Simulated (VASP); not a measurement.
# BaReO3 in VASP: further runs

The runs below take BaReO3 through single point, relaxation of the atoms, with PBEsol.

All numbers are computed with VASP 6.6.1; they aren't measurements. Logs are shortened: lines on timing, memory, paths and dates and some standing lists are left out, and cuts for length are marked.

## Step 1: The cell of the first run

The typed cell holds 5 atoms: a = 4.065 Å, b = 4.065 Å, c = 4.065 Å, α = 90.00°, β = 90.00°, γ = 90.00°.

## Step 2: Single point, PBEsol

File INCAR:

```
SYSTEM = BaReO3
ALGO     = Normal         ! electronic algorithm
EDIFF    = 1E-6           ! SCF threshold, eV
ENCUT    = 600            ! plane-wave cutoff, eV
GGA      = PS             ! functional
GGA_COMPAT= .FALSE.      
ISIF     = 2              ! what is computed and relaxed
ISMEAR   = 0              ! smearing method
LASPH    = .TRUE.         ! aspherical terms in the spheres
LCHARG   = .FALSE.        ! write CHGCAR
LREAL    = .FALSE.        ! projectors in reciprocal space
LWAVE    = .FALSE.        ! write WAVECAR
NBANDS   = 26             ! bands
NELM     = 120            ! most SCF steps
PREC     = Accurate       ! precision mode
SIGMA    = 0.05           ! smearing width, eV
```

File KPOINTS:

```
k-points
0
G
  4 4 4
  0 0 0
```

File POSCAR:

```
BaReO3
1.0
    4.0647320000      0.0000000000      0.0000000000
    0.0000000000      4.0647320000      0.0000000000
    0.0000000000      0.0000000000      4.0647320000
Ba Re O
1 1 3
Direct
    0.0011423771      0.0010645229      0.0027530394
    0.5008465214      0.5012461936      0.5027683652
    0.5008295379      0.5013381366      0.0027690955
    0.5008731823      0.0013130036      0.5027242012
    0.0007960688      0.5013343695      0.5027333760
```

Potentials or basis: VASP PAW PBE potentials, release 64 (Ba_sv, Re, O).

On the command line:

```bash
$ cat potpaw_PBE.64/Ba_sv/POTCAR potpaw_PBE.64/Re/POTCAR potpaw_PBE.64/O/POTCAR > POTCAR
$ mpirun -np 1 vasp_std > vasp.out
```

OUTCAR:

```text
SYSTEM = BaReO3
   EDIFF = 1E-6
   ENCUT = 600
   GGA = PS
   ISIF = 2
   ISMEAR = 0
   LASPH = .TRUE.
   LREAL = .FALSE.
   NELM = 120
   PREC = Accurate

 ion  position               nearest neighbor table
   1  0.001  0.001  0.003-   3 2.87   4 2.87   5 2.87   5 2.87   4 2.87   3 2.87   3 2.87   4 2.87
                             5 2.87   5 2.88   4 2.88   3 2.88   2 3.52   2 3.52   2 3.52   2 3.52
   2  0.501  0.501  0.503-   4 2.03   5 2.03   3 2.03   3 2.03   5 2.03   4 2.03   1 3.52   1 3.52
                             1 3.52   1 3.52   1 3.52   1 3.52   1 3.52   1 3.52
   3  0.501  0.501  0.003-   2 2.03   2 2.03   1 2.87   1 2.87   1 2.87   1 2.88
   4  0.501  0.001  0.503-   2 2.03   2 2.03   1 2.87   1 2.87   1 2.87   1 2.88
   5  0.001  0.501  0.503-   2 2.03   2 2.03   1 2.87   1 2.87   1 2.87   1 2.88

  LATTYP: Found a simple cubic cell.
 ALAT       =     4.0647320000

  Lattice vectors:

 A1 = (   4.0647320000,   0.0000000000,   0.0000000000)
 A2 = (   0.0000000000,   4.0647320000,   0.0000000000)
 A3 = (   0.0000000000,   0.0000000000,   4.0647320000)

Analysis of symmetry for initial positions (statically):
=====================================================================
 Subroutine PRICEL returns:
 Original cell was already a primitive cell.

 Routine SETGRP: Setting up the symmetry group for a
 simple cubic supercell.

 Subroutine GETGRP returns: Found  1 space group operations
 (whereof  1 operations were pure point group operations)
 out of a pool of 48 trial point group operations.

The static configuration has the point symmetry C_1 .

Analysis of symmetry for dynamics (positions and initial velocities):
=====================================================================
 Subroutine PRICEL returns:
 Original cell was already a primitive cell.

 Routine SETGRP: Setting up the symmetry group for a
 simple cubic supercell.

 Subroutine GETGRP returns: Found  1 space group operations
 (whereof  1 operations were pure point group operations)
 out of a pool of 48 trial point group operations.

The dynamic configuration has the point symmetry C_1 .

 Subroutine INISYM returns: Found  1 space group operations
 (whereof  1 operations are pure point group operations),
 and found     1 'primitive' translations

----------------------------------------------------------------------------------------

                                     Primitive cell

  volume of cell :      67.1577

  direct lattice vectors                    reciprocal lattice vectors
     4.064732000  0.000000000  0.000000000     0.246018680  0.000000000  0.000000000
     0.000000000  4.064732000  0.000000000     0.000000000  0.246018680  0.000000000
     0.000000000  0.000000000  4.064732000     0.000000000  0.000000000  0.246018680

  length of vectors
     4.064732000  4.064732000  4.064732000     0.246018680  0.246018680  0.246018680

  position of ions in fractional coordinates (direct lattice)
     0.001142377  0.001064523  0.002753039
     0.500846521  0.501246194  0.502768365
     0.500829538  0.501338137  0.002769095
     0.500873182  0.001313004  0.502724201
     0.000796069  0.501334370  0.502733376

  ion indices of the primitive-cell ions
   primitive index   ion index
                 1           1
                 2           2
                 3           3
                 4           4
                 5           5

----------------------------------------------------------------------------------------

 KPOINTS: k-points

Automatic generation of k-mesh.
 Grid dimensions read from file:
 generate k-points for:    4    4    4

 Generating k-lattice:

  Cartesian coordinates                     Fractional coordinates (reciprocal lattice)
     0.061504670  0.000000000  0.000000000     0.250000000  0.000000000  0.000000000
     0.000000000  0.061504670  0.000000000     0.000000000  0.250000000  0.000000000
     0.000000000  0.000000000  0.061504670     0.000000000  0.000000000  0.250000000

  Length of vectors
     0.061504670  0.061504670  0.061504670

  Shift w.r.t. Gamma in fractional coordinates (k-lattice)
     0.000000000  0.000000000  0.000000000

 Subroutine IBZKPT returns following result:
 ===========================================

 Found     36 irreducible k-points:

 Following reciprocal coordinates:
            Coordinates               Weight
  0.000000  0.000000  0.000000      1.000000
  0.250000  0.000000  0.000000      2.000000
  0.000000  0.250000  0.000000      2.000000
  0.000000  0.000000  0.250000      2.000000
  0.500000  0.000000  0.000000      1.000000
  0.000000  0.500000  0.000000      1.000000
[... 16 lines left out ...]
  0.250000  0.250000  0.250000      2.000000
 -0.250000  0.250000  0.250000      2.000000
 [... further k-points ...]
   k-points           NKPTS =     36   k-points in BZ     NKDIM =     36   number of bands    NBANDS=     26
   number of dos      NEDOS =    301   number of ions     NIONS =      5
   total plane-waves  NPLWV =  32768
   dimension x,y,z NGX =    32 NGY =   32 NGZ =   32
   dimension x,y,z NGXF=    64 NGYF=   64 NGZF=   64
   ions per type =               1   1   3
   NGX,Y,Z   is equivalent  to a cutoff of  13.09, 13.09, 13.09 a.u.
   NGXF,Y,Z  is equivalent  to a cutoff of  26.18, 26.18, 26.18 a.u.
 SYSTEM =  BaReO3
   PREC   = accura    normal or accurate (medium, high low for compatibility)
   ISTART =      0    job   : 0-new  1-cont  2-samecut
   ICHARG =      2    charge: 1-file 2-atom 10-const
   ISPIN  =      1    spin polarized calculation?
   LNONCOLLINEAR =      F non collinear calculations
   LSORBIT =      F    spin-orbit coupling
   LASPH  =      T    aspherical Exc in radial PAW
   ENCUT  =  600.0 eV  44.10 Ry    6.64 a.u.   8.12  8.12  8.12*2*pi/ulx,y,z
   NELM   =    120;   NELMIN=  2; NELMDL= -5     # of ELM steps
   EDIFF  = 0.1E-05   stopping-criterion for ELM
   LREAL  =      F    real-space projection
   EDIFFG = 0.1E-04   stopping-criterion for IOM
   NSW    =      0    number of steps for IOM
   IBRION =     -1    ionic relax: 0-MD 1-quasi-New 2-CG
   NFREE  =      0    steps in history (QN), initial steepest desc. (CG)
   ISIF   =      2    stress and relaxation
   ISYM   =      2    0-nonsym 1-usesym 2-fastsym
   POTIM  = 0.5000    time-step for ionic-motion
   TEBEG  =    0.0;   TEEND  =   0.0 temperature during run
   PSTRESS=    0.0 pullay stress
   NELECT =      35.0000    total number of electrons
   NUPDOWN=      -1.0000    fix difference up-down
   EMIN   =  10.00;   EMAX   =-10.00  energy-range for DOS
   EFERMI =   0.00;   METHOD = LEGACY
   ISMEAR =     0;   SIGMA  =   0.05  broadening in eV -4-tet -1-fermi 0-gaus
   EFERMI_NEDOS =   21; number of points for ismear=-14 and -15
   IALGO  =     38    algorithm
   IMIX   =      4    mixing-type and parameters
     AMIX     =   0.40;   BMIX     =  1.00
     AMIX_MAG =   1.60;   BMIX_MAG =  1.00
  volume/ion in A,a.u.               =      13.43        90.64
  Fermi-wavevector in a.u.,A,eV,Ry     =   1.317444  2.489609 23.615081  1.735659
  Thomas-Fermi vector in A             =   2.447485
   LORBIT       =      0    0 simple, 1 ext, 2 COOP (PROOUT), +10 PAW based schemes
   GGA     = PS    functional components
   LHFCALC =     F    Hartree Fock is set to
   AEXX    =    0.0000 exact exchange contribution
   IVDW    =     0    specifies the selected vdW correction
   LEPSILON=     F    determine dielectric tensor
   LRPA    =     F    only Hartree local field effects (RPA)
 non-spin polarized calculation
 Gauss-broadening in eV      SIGMA  =   0.05
  energy-cutoff  :      600.00
  volume of cell :       67.16
 maximum number of plane-waves:      2272
   NGX = 17   NGY = 17   NGZ = 17

 number of electron      35.0000014 magnetization

 Free energy of the ion-electron system (eV)
  ---------------------------------------------------
  ext. energy  EPLUGINS =         0.00000000
  ---------------------------------------------------
  free energy    TOTEN  =       -41.29762248 eV

  energy without entropy =      -41.29512878  energy(sigma->0) =      -41.29637563

 E-fermi :   5.5967     XC(G=0): -11.5993

 val. band max:        5.5312797222   @ k =   0.2500   0.2500   0.2500
 cond. band min:       5.6574208029   @ k =   0.5000   0.2500   0.2500
 fundamental gap:      0.1261410807
 Fermi energy:         5.5967116394

 k-point     1 :       0.0000    0.0000    0.0000
  band No.  band energies     occupation
      1     -21.9682      2.00000
      2     -14.5657      2.00000
      3     -13.8813      2.00000
      4     -13.8812      2.00000
      5      -7.1526      2.00000
      6      -7.1526      2.00000
[... 18 lines left out ...]
     25      11.4713      0.00000
     26      11.4713      0.00000

 k-point     2 :       0.2500    0.0000    0.0000
  band No.  band energies     occupation
      1     -21.9171      2.00000
      2     -14.5917      2.00000
      3     -13.8663      2.00000
      4     -13.7105      2.00000
      5      -7.0858      2.00000
      6      -7.0858      2.00000
[... 18 lines left out ...]
     25      11.0884      0.00000
     26      11.8247      0.00000

 k-point     3 :       0.0000    0.2500    0.0000
  band No.  band energies     occupation
      1     -21.9171      2.00000
      2     -14.5917      2.00000
      3     -13.8663      2.00000
      4     -13.7105      2.00000
      5      -7.0858      2.00000
      6      -7.0858      2.00000
[... 572 lines left out ...]
 k-point    23 :       0.2500    0.2500    0.2500
  band No.  band energies     occupation
      1     -21.8371      2.00000
      2     -14.2420      2.00000
      3     -13.7059      2.00000
      4     -13.7058      2.00000
      5      -7.3262      2.00000
      6      -7.3261      2.00000
[... 18 lines left out ...]
     25      11.6537      0.00000
     26      11.6575      0.00000

 k-point    24 :      -0.2500    0.2500    0.2500
  band No.  band energies     occupation
      1     -21.8371      2.00000
      2     -14.2420      2.00000
      3     -13.7059      2.00000
      4     -13.7058      2.00000
      5      -7.3262      2.00000
      6      -7.3262      2.00000
[... 18 lines left out ...]
     25      11.6538      0.00000
     26      11.6633      0.00000

 [... further k-points ...]

------------------------ aborting loop because EDIFF is reached ----------------------------------------

  FORCE on cell =-STRESS in cart. coord.  units (eV):
  Direction    XX          YY          ZZ          XY          YZ          ZX
  --------------------------------------------------------------------------------------
  -------------------------------------------------------------------------------------
  Total       -3.1648461     -3.1648221     -3.1645491      0.0000035      0.0000463      0.0000693
  in kB      -75.5035589    -75.5029864    -75.4964736      0.0000832      0.0011057      0.0016544
  external PRESSURE =     -75.5010063 kB  Pullay stress =       0.0000000 kB

 VOLUME and BASIS-vectors are now :
 -----------------------------------------------------------------------------
  energy-cutoff  :      600.00
  volume of cell :       67.16
      direct lattice vectors                 reciprocal lattice vectors
     4.064732000  0.000000000  0.000000000     0.246018680  0.000000000  0.000000000
     0.000000000  4.064732000  0.000000000     0.000000000  0.246018680  0.000000000
     0.000000000  0.000000000  4.064732000     0.000000000  0.000000000  0.246018680

 POSITION                                       TOTAL-FORCE (eV/Angst)
 -----------------------------------------------------------------------------------
      0.00464      0.00433      0.01119        -0.005521      0.004249      0.000245
      2.03581      2.03743      2.04362         0.000914      0.003852     -0.001126
      2.03574      2.03781      0.01126         0.001028     -0.002479     -0.000749
      2.03592      0.00534      2.04344         0.000021     -0.003238      0.000923
      0.00324      2.03779      2.04348         0.003559     -0.002384      0.000707
 -----------------------------------------------------------------------------------
    total drift:                               -0.000236     -0.000389     -0.000699

  FREE ENERGIE OF THE ION-ELECTRON SYSTEM (eV)
  ---------------------------------------------------
  free  energy   TOTEN  =       -41.2976224840 eV

  energy  without entropy=      -41.2951287787  energy(sigma->0) =      -41.29637563
```

It took 51 s on 1 thread of Intel Xeon Platinum 8259CL at 2.50GHz (Skylake/Cascade Lake), shared host; peak memory 0.22 GiB.

What came out:

* Free energy: -41.2976 eV
* Pressure: -7.6 GPa
* Largest force: 0.007 eV/Å
* Band gap on the k mesh: zero (an odd number of electrons rules out a gap without spin polarisation)

Forces on the atoms (eV/Å):
```
Ba  -0.006  0.004  0.000
Re   0.001  0.004 -0.001
O    0.001 -0.002 -0.001
O    0.000 -0.003  0.001
O    0.004 -0.002  0.001
```

Levels at points of the mesh, in eV from the Fermi level:
```
           k point  band 15  band 16  band 17  band 18  band 19  band 20
(0.00, 0.00, 0.00)    -3.40    -3.40    -2.30    -2.30    -2.30     1.20
(0.50, 0.00, 0.00)    -3.96    -3.96    -2.12     0.42     0.42     1.21
(0.00, 0.50, 0.00)    -3.96    -3.96    -2.12     0.42     0.42     1.21
(0.00, 0.00, 0.50)    -3.96    -3.96    -2.12     0.42     0.42     1.21
(0.50, 0.50, 0.00)    -3.95    -3.14     0.44     0.44     1.17     2.02
(0.00, 0.50, 0.50)    -3.95    -3.14     0.44     0.44     1.17     2.02
(0.50, 0.00, 0.50)    -3.95    -3.14     0.44     0.44     1.17     2.02
(0.50, 0.50, 0.50)    -3.06    -3.06     1.51     1.51     1.51     3.52
```

Caveat: the k points lie up to 0.39 Å⁻¹ apart, too coarse for converged energies and pressures of a metal; the PAW data sets were made with another functional, which shifts forces and pressure a little; spin-orbit coupling is left out, which moves the levels of the heavy elements; an odd number of electrons without spin polarisation forces a metal; a magnetic or distorted state may lie lower.

## Step 3: Relaxation of the atoms, PBEsol

File INCAR:

```
SYSTEM = BaReO3
PREC = Accurate
ENCUT = 520
EDIFF = 1E-7
ISMEAR = 0
SIGMA = 0.05
LREAL = .False.
LASPH = .True.
NELM = 120
ALGO = Normal
ISIF = 2
LWAVE = .False.
LCHARG = .False.
GGA = PS
IBRION = 2
NSW = 80
EDIFFG = -0.005
GGA_COMPAT = .False.
NELMIN = 4
```

File KPOINTS:

```
Automatic mesh
0
Gamma
  4 4 4
  0 0 0
```

File POSCAR:

```
BaReO3
1.0
    4.0647320000      0.0000000000      0.0000000000
    0.0000000000      4.0647320000      0.0000000000
    0.0000000000      0.0000000000      4.0647320000
Ba Re O
1 1 3
Direct
    0.0000000000      0.0000000000      0.0000000000
    0.5000000000      0.5000000000      0.5000000000
    0.5000000000      0.5000000000      0.0000000000
    0.5000000000      0.0000000000      0.5000000000
    0.0000000000      0.5000000000      0.5000000000
```

Potentials or basis: VASP PAW PBE potentials, release 64 (Ba_sv, Re, O).

On the command line:

```bash
$ cat potpaw_PBE.64/Ba_sv/POTCAR potpaw_PBE.64/Re/POTCAR potpaw_PBE.64/O/POTCAR > POTCAR
$ mpirun -np 1 vasp_std > vasp.out
```

Run time: 19 s. Hardware: 1 thread of Intel Xeon Platinum 8259CL at 2.50GHz (Skylake/Cascade Lake), shared host; peak memory 0.17 GiB.

Results (log left out):

```yaml
Free_energy: -41.2903 eV
Pressure_after_relaxing: -7.4 GPa
Band_gap_on_the_k_mesh: zero (an odd number of electrons rules out a gap without spin polarisation)
```

Final structure:
```xyz
5
Lattice="4.0647 0.0000 0.0000 0.0000 4.0647 0.0000 0.0000 0.0000 4.0647" Properties=species:S:1:pos:R:3 pbc="T T T"
Ba    0.0000    0.0000    0.0000
Re    2.0324    2.0324    2.0324
O     2.0324    2.0324    0.0000
O     2.0324    0.0000    2.0324
O     0.0000    2.0324    2.0324
```

Levels at points of the mesh, in eV from the Fermi level:
```csv
k point,band 13,band 14,band 15,band 16,band 17,band 18,band 19,band 20,band 21
"(0.00, 0.00, 0.00)",-4.11,-3.39,-3.39,-3.39,-2.30,-2.30,-2.30,1.20,1.20
"(0.50, 0.00, 0.00)",-5.00,-4.86,-3.96,-3.96,-2.12,0.42,0.42,1.21,3.27
"(0.50, 0.50, 0.00)",-5.07,-3.95,-3.95,-3.14,0.44,0.44,1.17,2.02,4.76
"(0.50, 0.50, 0.50)",-6.02,-3.06,-3.06,-3.06,1.51,1.51,1.51,3.52,3.52
```

Caveat: the k points lie up to 0.39 Å⁻¹ apart, too coarse for converged energies and pressures of a metal; the relaxation stopped at its first step, so nothing moved; the PAW data sets were made with another functional, which shifts forces and pressure a little; spin-orbit coupling is left out, which moves the levels of the heavy elements; an odd number of electrons without spin polarisation forces a metal; a magnetic or distorted state may lie lower.

The gap in the log of VASP goes by the Fermi energy; the results here count the filled bands.